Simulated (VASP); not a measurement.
# InAg3 (Pm-3m) in VASP: single point with r2SCAN

Aim: the single point of InAg3 with r2SCAN.

Program: VASP 6.6.1. These are calculated values, not measurements. Logs are shortened: lines on timing, memory, paths and dates and some standing lists are left out, and cuts for length are marked.

## 1. The cell of the first run

Symmetry: Pm-3m, No. 221, cubic system. Conventional cell: a = 4.103 Å, b = 4.103 Å, c = 4.103 Å, α = 90.00°, β = 90.00°, γ = 90.00°. Within 3.8 Å of In (site symmetry m-3m) lie 12 Ag at 2.90 Å. Ag (site symmetry 4/mmm) has 4 In at 2.90 Å and 8 Ag at 2.90 Å within 3.8 Å.

## 2. Single point, r2SCAN

File POSCAR:

```
InAg3
1.0
    4.1032799800      0.0000000000      0.0000000000
    0.0000000000      4.1032799800      0.0000000000
    0.0000000000      0.0000000000      4.1032799800
In Ag
1 3
Direct
    0.0000000000      0.0000000000      0.0000000000
    0.0000000000      0.5000000000      0.5000000000
    0.5000000000      0.0000000000      0.5000000000
    0.5000000000      0.5000000000      0.0000000000
```

File INCAR.step1:

```
PREC = Accurate
ENCUT = 520
ISMEAR = 0
SIGMA = 0.0275
LREAL = F
LASPH = T
NELM = 60
NBANDS = 31
GGA = PE
ALGO = Normal
EDIFF = 1E-4
LWAVE = T
LCHARG = F
```

File INCAR.step2:

```
PREC = Accurate
ENCUT = 520
EDIFF = 1E-6
ISMEAR = 0
SIGMA = 0.0275
LREAL = F
LASPH = T
NELM = 60
ALGO = Normal
ISIF = 2
LWAVE = F
LCHARG = T
METAGGA = R2SCAN
LMIXTAU = T
LELF = T
LVHAR = T
NBANDS = 31
ISTART = 1
```

File KPOINTS:

```
regular mesh
0
Gamma
  8 8 8
```

Potentials or basis: VASP PAW PBE potentials, release 64 (In_d, Ag).

On the command line:

```bash
$ cat potpaw_PBE.64/In_d/POTCAR potpaw_PBE.64/Ag/POTCAR > POTCAR
$ cp INCAR.step1 INCAR
$ mpirun -np 1 vasp_std > vasp.out
$ cp INCAR.step2 INCAR
$ mpirun -np 1 vasp_std > vasp.out
```

OUTCAR:

```text
PREC = Accurate
   ENCUT = 520
   EDIFF = 1E-6
   ISMEAR = 0
   LREAL = F
   LASPH = T
   NELM = 60
   ISIF = 2
   METAGGA = R2SCAN
   ISTART = 1

 ion  position               nearest neighbor table
   1  0.000  0.000  0.000-   2 2.90   3 2.90   4 2.90   2 2.90   3 2.90   2 2.90   4 2.90   2 2.90
                             3 2.90   4 2.90   3 2.90   4 2.90
   2  0.000  0.500  0.500-   1 2.90   3 2.90   4 2.90   1 2.90   4 2.90   1 2.90   3 2.90   1 2.90
                             3 2.90   4 2.90   4 2.90   3 2.90
   3  0.500  0.000  0.500-   1 2.90   2 2.90   4 2.90   1 2.90   4 2.90   2 2.90   4 2.90   4 2.90
                             1 2.90   2 2.90   1 2.90   2 2.90
   4  0.500  0.500  0.000-   1 2.90   2 2.90   3 2.90   2 2.90   3 2.90   1 2.90   3 2.90   3 2.90
                             1 2.90   2 2.90   2 2.90   1 2.90

  LATTYP: Found a simple cubic cell.
 ALAT       =     4.1032799800

  Lattice vectors:

 A1 = (   4.1032799800,   0.0000000000,   0.0000000000)
 A2 = (   0.0000000000,   4.1032799800,   0.0000000000)
 A3 = (   0.0000000000,   0.0000000000,   4.1032799800)

Analysis of symmetry for initial positions (statically):
=====================================================================
 Subroutine PRICEL returns:
 Original cell was already a primitive cell.

 Routine SETGRP: Setting up the symmetry group for a
 simple cubic supercell.

 Subroutine GETGRP returns: Found 48 space group operations
 (whereof 48 operations were pure point group operations)
 out of a pool of 48 trial point group operations.

The static configuration has the point symmetry O_h .

Analysis of symmetry for dynamics (positions and initial velocities):
=====================================================================
 Subroutine PRICEL returns:
 Original cell was already a primitive cell.

 Routine SETGRP: Setting up the symmetry group for a
 simple cubic supercell.

 Subroutine GETGRP returns: Found 48 space group operations
 (whereof 48 operations were pure point group operations)
 out of a pool of 48 trial point group operations.

The dynamic configuration has the point symmetry O_h .

 Subroutine INISYM returns: Found 48 space group operations
 (whereof 48 operations are pure point group operations),
 and found     1 'primitive' translations

----------------------------------------------------------------------------------------

                                     Primitive cell

  volume of cell :      69.0865

  direct lattice vectors                    reciprocal lattice vectors
[... 89 lines left out ...]
   ENCUT  =  520.0 eV  38.22 Ry    6.18 a.u.   7.63  7.63  7.63*2*pi/ulx,y,z
   NELM   =     60;   NELMIN=  2; NELMDL=  0     # of ELM steps
   EDIFF  = 0.1E-05   stopping-criterion for ELM
   LREAL  =      F    real-space projection
   EDIFFG = 0.1E-04   stopping-criterion for IOM
   NSW    =      0    number of steps for IOM
   IBRION =     -1    ionic relax: 0-MD 1-quasi-New 2-CG
   NFREE  =      0    steps in history (QN), initial steepest desc. (CG)
   ISIF   =      2    stress and relaxation
   ISYM   =      2    0-nonsym 1-usesym 2-fastsym
   POTIM  = 0.5000    time-step for ionic-motion
   TEBEG  =    0.0;   TEEND  =   0.0 temperature during run
   PSTRESS=    0.0 pullay stress
   NELECT =      46.0000    total number of electrons
   NUPDOWN=      -1.0000    fix difference up-down
   EMIN   =  10.00;   EMAX   =-10.00  energy-range for DOS
   EFERMI =   0.00;   METHOD = LEGACY
   ISMEAR =     0;   SIGMA  =   0.03  broadening in eV -4-tet -1-fermi 0-gaus
   EFERMI_NEDOS =   21; number of points for ismear=-14 and -15
   IALGO  =     38    algorithm
   IMIX   =      4    mixing-type and parameters
     AMIX     =   0.40;   BMIX     =  1.00
     AMIX_MAG =   1.60;   BMIX_MAG =  1.00
  volume/ion in A,a.u.               =      17.27       116.55
  Fermi-wavevector in a.u.,A,eV,Ry     =   1.429540  2.701439 27.804654  2.043584
  Thomas-Fermi vector in A             =   2.549483
   LORBIT       =      0    0 simple, 1 ext, 2 COOP (PROOUT), +10 PAW based schemes
   METAGGA = R2SCAN    functional components
   LHFCALC =     F    Hartree Fock is set to
   AEXX    =    0.0000 exact exchange contribution
   IVDW    =     0    specifies the selected vdW correction
   LEPSILON=     F    determine dielectric tensor
   LRPA    =     F    only Hartree local field effects (RPA)
 non-spin polarized calculation
 Gauss-broadening in eV      SIGMA  =   0.03
  energy-cutoff  :      520.00
  volume of cell :       69.09
 maximum number of plane-waves:      1877
 NGX is ok and might be reduce to    32
   NGX = 15   NGY = 15   NGZ = 15

 number of electron      45.9999974 magnetization

 Free energy of the ion-electron system (eV)
  ---------------------------------------------------
  ext. energy  EPLUGINS =         0.00000000
  ---------------------------------------------------
  free energy    TOTEN  =       -86.71214662 eV

  energy without entropy =      -86.71155461  energy(sigma->0) =      -86.71185062

 E-fermi :   9.7831     XC(G=0): -13.1332

 val. band max:        9.7641773967   @ k =   0.2500   0.1250   0.0000
 cond. band min:       9.8101537928   @ k =   0.5000   0.2500   0.2500
 fundamental gap:      0.0459763961
 Fermi energy:         9.7830508248

 k-point     1 :       0.0000    0.0000    0.0000
  band No.  band energies     occupation
      1      -5.7585      2.00000
      2      -5.7585      2.00000
      3      -5.7195      2.00000
      4      -5.7195      2.00000
      5      -5.7195      2.00000
      6      -0.2680      2.00000
[... 805 lines left out ...]
     30      19.3291      0.00000
     31      20.5657      0.00000

 [... further k-points ...]
[... 5 lines left out ...]
  --------------------------------------------------------------------------------------
  -------------------------------------------------------------------------------------
  Total        2.8917584      2.8917584      2.8917584     -0.0000000     -0.0000000      0.0000000
  in kB       67.0624063     67.0624063     67.0624063     -0.0000000     -0.0000000      0.0000000
  external PRESSURE =      67.0624063 kB  Pullay stress =       0.0000000 kB

 VOLUME and BASIS-vectors are now :
 -----------------------------------------------------------------------------
  energy-cutoff  :      520.00
  volume of cell :       69.09
      direct lattice vectors                 reciprocal lattice vectors
     4.103279980  0.000000000  0.000000000     0.243707474  0.000000000  0.000000000
     0.000000000  4.103279980  0.000000000     0.000000000  0.243707474  0.000000000
     0.000000000  0.000000000  4.103279980     0.000000000  0.000000000  0.243707474

 POSITION                                       TOTAL-FORCE (eV/Angst)
 -----------------------------------------------------------------------------------
      0.00000      0.00000      0.00000         0.000000      0.000000      0.000000
      0.00000      2.05164      2.05164         0.000000      0.000000      0.000000
      2.05164      0.00000      2.05164         0.000000      0.000000      0.000000
      2.05164      2.05164      0.00000         0.000000      0.000000      0.000000
 -----------------------------------------------------------------------------------
    total drift:                                0.000000     -0.000000     -0.000000

  FREE ENERGIE OF THE ION-ELECTRON SYSTEM (eV)
  ---------------------------------------------------
  free  energy   TOTEN  =       -86.7121466184 eV

  energy  without entropy=      -86.7115546122  energy(sigma->0) =      -86.71185062
```

OUTCAR.step1:

```text
PREC = Accurate
   ENCUT = 520
   ISMEAR = 0
   LREAL = F
[... 1049 lines left out ...]
      0.00000      0.00000      0.00000         0.000000      0.000000      0.000000
      0.00000      2.05164      2.05164         0.000000      0.000000      0.000000
      2.05164      0.00000      2.05164         0.000000      0.000000      0.000000
      2.05164      2.05164      0.00000         0.000000      0.000000      0.000000
 -----------------------------------------------------------------------------------
    total drift:                                0.000000     -0.000000     -0.000000

  FREE ENERGIE OF THE ION-ELECTRON SYSTEM (eV)
  ---------------------------------------------------
  free  energy   TOTEN  =       -10.6591843515 eV

  energy  without entropy=      -10.6587734896  energy(sigma->0) =      -10.65897892
```

OSZICAR.step1:

```text
N       E                     dE             d eps       ncg     rms          rms(c)
DAV:   1     0.398596936096E+03    0.39860E+03   -0.22514E+04  2185   0.182E+03
DAV:   2     0.136805204130E+02   -0.38492E+03   -0.36046E+03  2254   0.439E+02
DAV:   3    -0.111536615925E+02   -0.24834E+02   -0.24386E+02  2478   0.114E+02
DAV:   4    -0.117308272817E+02   -0.57717E+00   -0.57687E+00  2490   0.160E+01
DAV:   5    -0.117550021767E+02   -0.24175E-01   -0.24174E-01  3147   0.345E+00    0.107E+01
DAV:   6    -0.107171810995E+02    0.10378E+01   -0.33524E+00  2380   0.157E+01    0.686E+00
DAV:   7    -0.106757261222E+02    0.41455E-01   -0.72847E-02  2874   0.303E+00    0.377E+00
DAV:   8    -0.106597085563E+02    0.16018E-01   -0.14565E-02  3042   0.143E+00    0.301E-01
DAV:   9    -0.106591585064E+02    0.55005E-03   -0.25979E-03  2814   0.708E-01    0.117E-01
DAV:  10    -0.106591843515E+02   -0.25845E-04   -0.12602E-04  1932   0.807E-02
   1 F= -.10659184E+02 E0= -.10658979E+02  d E =-.410862E-03
```

Wall time 3.7 min (1 thread of Intel Xeon 8259CL, shared host); peak memory 0.23 GiB.

Results:

```yaml
Free_energy: -86.7121 eV
Pressure: 6.7 GPa
Band_gap_on_the_k_mesh: zero (bands 23 and 24 overlap by 5.41 eV)
```

Caveat: the cell stands under pressure; the PAW data sets were made with another functional, which shifts forces and pressure a little; spin-orbit coupling is left out, which moves the levels of the heavy elements.

The gap in the log of VASP goes by the Fermi energy; the results here count the filled bands.